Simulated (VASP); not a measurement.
# CsCdCl3 (P6_3/mmc) in VASP: single point with PBEsol

Aim: the single point of CsCdCl3 with PBEsol.

Program: VASP 6.6.1. These are calculated values, not measurements. Logs are shortened: lines on timing, memory, paths and dates and some standing lists are left out, and cuts for length are marked.

### Step 1. The crystal as given

The structure is hexagonal, space group P6_3/mmc (No. 194). The conventional cell has a = 7.418 Å, b = 7.418 Å, c = 18.390 Å, α = 90.00°, β = 90.00°, γ = 120.00°. Around Cs (site symmetry 3m) lie 12 Cl at 3.69 to 3.87 Å. Cs (site symmetry -6m2) has 12 Cl at 3.71 to 3.73 Å as nearest neighbours. Cd (site symmetry 3m) has 6 Cl at 2.59 Å as nearest neighbours. Cd (site symmetry -3m) is surrounded by 6 Cl at 2.63 Å. Cl (site symmetry mm2) is surrounded by 2 Cd at 2.59 Å. Around Cl (site symmetry m) lie 2 Cd at 2.59 to 2.63 Å.

### Step 2. Single point, PBEsol

Contents of INCAR:

```
SYSTEM = CsCdCl3
PREC = Accurate
ENCUT = 520
EDIFF = 1E-6
ISMEAR = 0
SIGMA = 0.1
LREAL = Auto
LASPH = .True.
NELM = 100
ALGO = Fast
ISIF = 2
LWAVE = .False.
LCHARG = .False.
GGA = PS
NBANDS = 147
```

Contents of KPOINTS:

```
Automatic mesh
0
Gamma
  3 3 1
  0 0 0
```

Contents of POSCAR:

```
CsCdCl3
1.0
    7.4180000000      0.0000000000      0.0000000000
   -3.7090000000      6.4241764453      0.0000000000
    0.0000000000      0.0000000000     18.3900000000
Cs Cd Cl
6 6 18
Direct
    0.3333333333      0.6666666667      0.0910000000
    0.6666666667      0.3333333333      0.5910000000
    0.3333333333      0.6666666667      0.4090000000
    0.6666666667      0.3333333333      0.9090000000
    0.0000000000      0.0000000000      0.2500000000
    0.0000000000      0.0000000000      0.7500000000
    0.3333333333      0.6666666667      0.8380000000
    0.6666666667      0.3333333333      0.3380000000
    0.3333333333      0.6666666667      0.6620000000
    0.6666666667      0.3333333333      0.1620000000
    0.0000000000      0.0000000000      0.0000000000
    0.0000000000      0.0000000000      0.5000000000
    0.5090000000      0.0180000000      0.2500000000
    0.4910000000      0.5090000000      0.7500000000
    0.9820000000      0.4910000000      0.2500000000
    0.4910000000      0.9820000000      0.7500000000
    0.5090000000      0.4910000000      0.2500000000
    0.0180000000      0.5090000000      0.7500000000
    0.8340000000      0.6680000000      0.0838000000
    0.1660000000      0.8340000000      0.5838000000
    0.3320000000      0.1660000000      0.0838000000
    0.1660000000      0.3320000000      0.5838000000
    0.8340000000      0.1660000000      0.0838000000
    0.6680000000      0.8340000000      0.5838000000
    0.3320000000      0.1660000000      0.4162000000
    0.1660000000      0.8340000000      0.9162000000
    0.8340000000      0.6680000000      0.4162000000
    0.6680000000      0.8340000000      0.9162000000
    0.8340000000      0.1660000000      0.4162000000
    0.1660000000      0.3320000000      0.9162000000
```

Potentials or basis: VASP PAW PBE potentials, release 64 (Cs_sv, Cd, Cl).

Launch:

```sh
cat potpaw_PBE.64/Cs_sv/POTCAR potpaw_PBE.64/Cd/POTCAR potpaw_PBE.64/Cl/POTCAR > POTCAR
mpirun -np 1 vasp_std > vasp.out
```

OUTCAR:

```text
SYSTEM = CsCdCl3
   PREC = Accurate
   ENCUT = 520
   EDIFF = 1E-6
   ISMEAR = 0
   LREAL = Auto
   LASPH = .True.
   NELM = 100
   ISIF = 2
   GGA = PS

 ion  position               nearest neighbor table
   1  0.333  0.667  0.091-
   2  0.667  0.333  0.591-
   3  0.333  0.667  0.409-
   4  0.667  0.333  0.909-
   5  0.000  0.000  0.250-
   6  0.000  0.000  0.750-
   7  0.333  0.667  0.838-  26 2.59  28 2.59  30 2.59  18 2.59  16 2.59  14 2.59   9 3.24
   8  0.667  0.333  0.338-  29 2.59  25 2.59  27 2.59  15 2.59  13 2.59  17 2.59  10 3.24
   9  0.333  0.667  0.662-  20 2.59  24 2.59  22 2.59  18 2.59  16 2.59  14 2.59   7 3.24
  10  0.667  0.333  0.162-  23 2.59  21 2.59  19 2.59  15 2.59  13 2.59  17 2.59   8 3.24
  11  0.000  0.000  0.000-  23 2.63  26 2.63  21 2.63  28 2.63  19 2.63  30 2.63
  12  0.000  0.000  0.500-  20 2.63  29 2.63  25 2.63  24 2.63  27 2.63  22 2.63
  13  0.509  0.018  0.250-   8 2.59  10 2.59
  14  0.491  0.509  0.750-   7 2.59   9 2.59
  15  0.982  0.491  0.250-   8 2.59  10 2.59
  16  0.491  0.982  0.750-   7 2.59   9 2.59
  17  0.509  0.491  0.250-   8 2.59  10 2.59
  18  0.018  0.509  0.750-   7 2.59   9 2.59
[... 10 lines left out ...]
  29  0.834  0.166  0.416-   8 2.59  12 2.63
  30  0.166  0.332  0.916-   7 2.59  11 2.63

  LATTYP: Found a hexagonal cell.
 ALAT       =     7.4180000000
 C/A-ratio  =     2.4791048800

  Lattice vectors:

 A1 = (   7.4180000000,   0.0000000000,   0.0000000000)
 A2 = (  -3.7090000000,   6.4241764453,   0.0000000000)
 A3 = (   0.0000000000,   0.0000000000,  18.3900000000)

Analysis of symmetry for initial positions (statically):
=====================================================================
 Subroutine PRICEL returns:
 Original cell was already a primitive cell.

 Routine SETGRP: Setting up the symmetry group for a
 hexagonal supercell.

 Subroutine GETGRP returns: Found 24 space group operations
 (whereof 12 operations were pure point group operations)
 out of a pool of 24 trial point group operations.

The static configuration has the point symmetry D_3d.
 The point group associated with its full space group is D_6h.

Analysis of symmetry for dynamics (positions and initial velocities):
=====================================================================
 Subroutine PRICEL returns:
 Original cell was already a primitive cell.

 Routine SETGRP: Setting up the symmetry group for a
 hexagonal supercell.

 Subroutine GETGRP returns: Found 24 space group operations
 (whereof 12 operations were pure point group operations)
 out of a pool of 24 trial point group operations.

The dynamic configuration has the point symmetry D_3d.
 The point group associated with its full space group is D_6h.

 Subroutine INISYM returns: Found 24 space group operations
 (whereof 12 operations are pure point group operations),
 and found     1 'primitive' translations

----------------------------------------------------------------------------------------

                                     Primitive cell

  volume of cell :     876.3670

  direct lattice vectors                    reciprocal lattice vectors
     7.418000000  0.000000000  0.000000000     0.134807226  0.077830988  0.000000000
    -3.709000000  6.424176445  0.000000000     0.000000000  0.155661976  0.000000000
     0.000000000  0.000000000 18.390000000     0.000000000  0.000000000  0.054377379

  length of vectors
     7.418000000  7.418000000 18.390000000     0.155661976  0.155661976  0.054377379

  position of ions in fractional coordinates (direct lattice)
     0.333333333  0.666666667  0.091000000
     0.666666667  0.333333333  0.591000000
     0.333333333  0.666666667  0.409000000
     0.666666667  0.333333333  0.909000000
     0.000000000  0.000000000  0.250000000
     0.000000000  0.000000000  0.750000000
[... 22 lines left out ...]
     0.834000000  0.166000000  0.416200000
     0.166000000  0.332000000  0.916200000

  ion indices of the primitive-cell ions
   primitive index   ion index
                 1           1
                 2           2
                 3           3
                 4           4
                 5           5
                 6           6
[... 22 lines left out ...]
                29          29
                30          30

----------------------------------------------------------------------------------------

 KPOINTS: Automatic mesh

Automatic generation of k-mesh.
 Grid dimensions read from file:
 generate k-points for:    3    3    1

 Generating k-lattice:

  Cartesian coordinates                     Fractional coordinates (reciprocal lattice)
     0.044935742  0.025943663  0.000000000     0.333333333  0.000000000  0.000000000
     0.000000000  0.051887325  0.000000000     0.000000000  0.333333333  0.000000000
     0.000000000  0.000000000  0.054377379     0.000000000  0.000000000  1.000000000

  Length of vectors
     0.051887325  0.051887325  0.054377379

  Shift w.r.t. Gamma in fractional coordinates (k-lattice)
     0.000000000  0.000000000  0.000000000

 Subroutine IBZKPT returns following result:
 ===========================================

 Found      3 irreducible k-points:

 Following reciprocal coordinates:
            Coordinates               Weight
  0.000000  0.000000  0.000000      1.000000
  0.333333  0.000000  0.000000      6.000000
  0.333333  0.333333  0.000000      2.000000
   k-points           NKPTS =      3   k-points in BZ     NKDIM =      3   number of bands    NBANDS=    147
   number of dos      NEDOS =    301   number of ions     NIONS =     30
   total plane-waves  NPLWV = 439040
   dimension x,y,z NGX =    56 NGY =   56 NGZ =  140
   dimension x,y,z NGXF=   112 NGYF=  112 NGZF=  280
   ions per type =               6   6  18
   NGX,Y,Z   is equivalent  to a cutoff of  12.55, 12.55, 12.66 a.u.
   NGXF,Y,Z  is equivalent  to a cutoff of  25.10, 25.10, 25.31 a.u.
 SYSTEM =  CsCdCl3
   PREC   = accura    normal or accurate (medium, high low for compatibility)
   ISTART =      0    job   : 0-new  1-cont  2-samecut
   ICHARG =      2    charge: 1-file 2-atom 10-const
   ISPIN  =      1    spin polarized calculation?
   LNONCOLLINEAR =      F non collinear calculations
   LSORBIT =      F    spin-orbit coupling
   LASPH  =      T    aspherical Exc in radial PAW
   ENCUT  =  520.0 eV  38.22 Ry    6.18 a.u.  13.79 13.79 34.19*2*pi/ulx,y,z
   NELM   =    100;   NELMIN=  2; NELMDL= -5     # of ELM steps
   EDIFF  = 0.1E-05   stopping-criterion for ELM
   LREAL  =      T    real-space projection
   EDIFFG = 0.1E-04   stopping-criterion for IOM
   NSW    =      0    number of steps for IOM
   IBRION =     -1    ionic relax: 0-MD 1-quasi-New 2-CG
   NFREE  =      0    steps in history (QN), initial steepest desc. (CG)
   ISIF   =      2    stress and relaxation
   ISYM   =      2    0-nonsym 1-usesym 2-fastsym
   POTIM  = 0.5000    time-step for ionic-motion
   TEBEG  =    0.0;   TEEND  =   0.0 temperature during run
   PSTRESS=    0.0 pullay stress
   NELECT =     252.0000    total number of electrons
   NUPDOWN=      -1.0000    fix difference up-down
   EMIN   =  10.00;   EMAX   =-10.00  energy-range for DOS
   EFERMI =   0.00;   METHOD = LEGACY
   ISMEAR =     0;   SIGMA  =   0.10  broadening in eV -4-tet -1-fermi 0-gaus
   EFERMI_NEDOS =   21; number of points for ismear=-14 and -15
   IALGO  =     68    algorithm
   IMIX   =      4    mixing-type and parameters
     AMIX     =   0.40;   BMIX     =  1.00
     AMIX_MAG =   1.60;   BMIX_MAG =  1.00
  volume/ion in A,a.u.               =      29.21       197.13
  Fermi-wavevector in a.u.,A,eV,Ry     =   1.080554  2.041950 15.886111  1.167596
  Thomas-Fermi vector in A             =   2.216548
   LORBIT       =      0    0 simple, 1 ext, 2 COOP (PROOUT), +10 PAW based schemes
   GGA     = PS    functional components
   LHFCALC =     F    Hartree Fock is set to
   AEXX    =    0.0000 exact exchange contribution
   IVDW    =     0    specifies the selected vdW correction
   LEPSILON=     F    determine dielectric tensor
   LRPA    =     F    only Hartree local field effects (RPA)
 non-spin polarized calculation
 RMM-DIIS sequential band-by-band and
 Gauss-broadening in eV      SIGMA  =   0.10
  energy-cutoff  :      520.00
  volume of cell :      876.37
 maximum number of plane-waves:     23634
 NGX is ok and might be reduce to    56
   NGX = 27   NGY = 27   NGZ = 69

 number of electron     252.0000004 magnetization

 Free energy of the ion-electron system (eV)
  ---------------------------------------------------
  ext. energy  EPLUGINS =         0.00000000
  ---------------------------------------------------
  free energy    TOTEN  =       -93.24869747 eV

  energy without entropy =      -93.24869747  energy(sigma->0) =      -93.24869747

 E-fermi :   0.1487     XC(G=0):  -8.7130

 val. band max:       -0.3087768104   @ k =   0.0000   0.0000   0.0000
 cond. band min:       2.1868327946   @ k =   0.0000   0.0000   0.0000
 fundamental gap:      2.4956096051
 Fermi energy:         0.1487359941

 k-point     1 :       0.0000    0.0000    0.0000
  band No.  band energies     occupation
      1     -19.3753      2.00000
      2     -19.3735      2.00000
      3     -19.3695      2.00000
      4     -19.3677      2.00000
      5     -19.2762      2.00000
      6     -19.2762      2.00000
[... 130 lines left out ...]
    137       5.9511      0.00000
    138       5.9512      0.00000

 k-point     2 :       0.3333    0.0000    0.0000
  band No.  band energies     occupation
      1     -19.3731      2.00000
      2     -19.3717      2.00000
      3     -19.3697      2.00000
      4     -19.3684      2.00000
      5     -19.2760      2.00000
      6     -19.2759      2.00000
[... 130 lines left out ...]
    137       6.4996      0.00000
    138       6.5698      0.00000

 k-point     3 :       0.3333    0.3333    0.0000
  band No.  band energies     occupation
      1     -19.3709      2.00000
      2     -19.3709      2.00000
      3     -19.3697      2.00000
      4     -19.3697      2.00000
      5     -19.2758      2.00000
      6     -19.2758      2.00000
[... 130 lines left out ...]
    137       6.9775      0.00000
    138       7.0734      0.00000
 [bands above 138 left out]

------------------------ aborting loop because EDIFF is reached ----------------------------------------

  FORCE on cell =-STRESS in cart. coord.  units (eV):
  Direction    XX          YY          ZZ          XY          YZ          ZX
  --------------------------------------------------------------------------------------
  -------------------------------------------------------------------------------------
  Total        0.1014803      0.1014803      1.2071313      0.0000000      0.0000000      0.0000000
  in kB        0.1855266      0.1855266      2.2068817      0.0000000      0.0000000      0.0000000
  external PRESSURE =       0.8593117 kB  Pullay stress =       0.0000000 kB

 VOLUME and BASIS-vectors are now :
 -----------------------------------------------------------------------------
  energy-cutoff  :      520.00
  volume of cell :      876.37
      direct lattice vectors                 reciprocal lattice vectors
     7.418000000  0.000000000  0.000000000     0.134807226  0.077830988  0.000000000
    -3.709000000  6.424176445  0.000000000     0.000000000  0.155661976  0.000000000
     0.000000000  0.000000000 18.390000000     0.000000000  0.000000000  0.054377379

 POSITION                                       TOTAL-FORCE (eV/Angst)
 -----------------------------------------------------------------------------------
     -0.00000      4.28278      1.67349        -0.000000     -0.000000     -0.080944
      3.70900      2.14139     10.86849        -0.000000     -0.000000     -0.080944
     -0.00000      4.28278      7.52151        -0.000000     -0.000000      0.080944
      3.70900      2.14139     16.71651        -0.000000     -0.000000      0.080944
      0.00000      0.00000      4.59750        -0.000000     -0.000000     -0.000000
      0.00000      0.00000     13.79250        -0.000000     -0.000000      0.000000
[... 22 lines left out ...]
      5.57092      1.06641      7.65392         0.132565     -0.076537      0.139802
     -0.00000      2.13283     16.84892        -0.000000     -0.153073      0.139802
 -----------------------------------------------------------------------------------
    total drift:                               -0.000000      0.000000      0.000000

  FREE ENERGIE OF THE ION-ELECTRON SYSTEM (eV)
  ---------------------------------------------------
  free  energy   TOTEN  =       -93.2486974681 eV

  energy  without entropy=      -93.2486974681  energy(sigma->0) =      -93.24869747
```

It took 7.3 min on 1 thread of AMD EPYC 9R45 (Zen 5), shared host; peak memory 0.98 GiB.

Results:

```
Free energy            : -93.2487 eV
Pressure               : 0.1 GPa
Largest force          : 0.362 eV/Å
Band gap on the k mesh : 2.50 eV, direct
```

Forces on the atoms (eV/Å):
```
Cs   0.000  0.000 -0.081
Cs   0.000  0.000 -0.081
Cs   0.000  0.000  0.081
Cs   0.000  0.000  0.081
Cs   0.000  0.000  0.000
Cs   0.000  0.000  0.000
Cd   0.000  0.000  0.319
Cd   0.000  0.000  0.319
Cd   0.000  0.000 -0.319
Cd   0.000  0.000 -0.319
Cd   0.000  0.000  0.000
Cd   0.000  0.000  0.000
Cl   0.000 -0.362  0.000
Cl   0.313 -0.181  0.000
Cl   0.313  0.181  0.000
Cl   0.000  0.362  0.000
Cl  -0.313  0.181  0.000
Cl  -0.313 -0.181  0.000
Cl   0.000  0.153 -0.140
Cl  -0.133  0.077 -0.140
Cl  -0.133 -0.077 -0.140
Cl   0.000 -0.153 -0.140
Cl   0.133 -0.077 -0.140
Cl   0.133  0.077 -0.140
Cl  -0.133 -0.077  0.140
Cl  -0.133  0.077  0.140
Cl   0.000  0.153  0.140
Cl   0.133  0.077  0.140
Cl   0.133 -0.077  0.140
Cl   0.000 -0.153  0.140
```

Caveat: the PAW data sets were made with another functional, which shifts forces and pressure a little; spin-orbit coupling is left out, which moves the levels of the heavy elements.
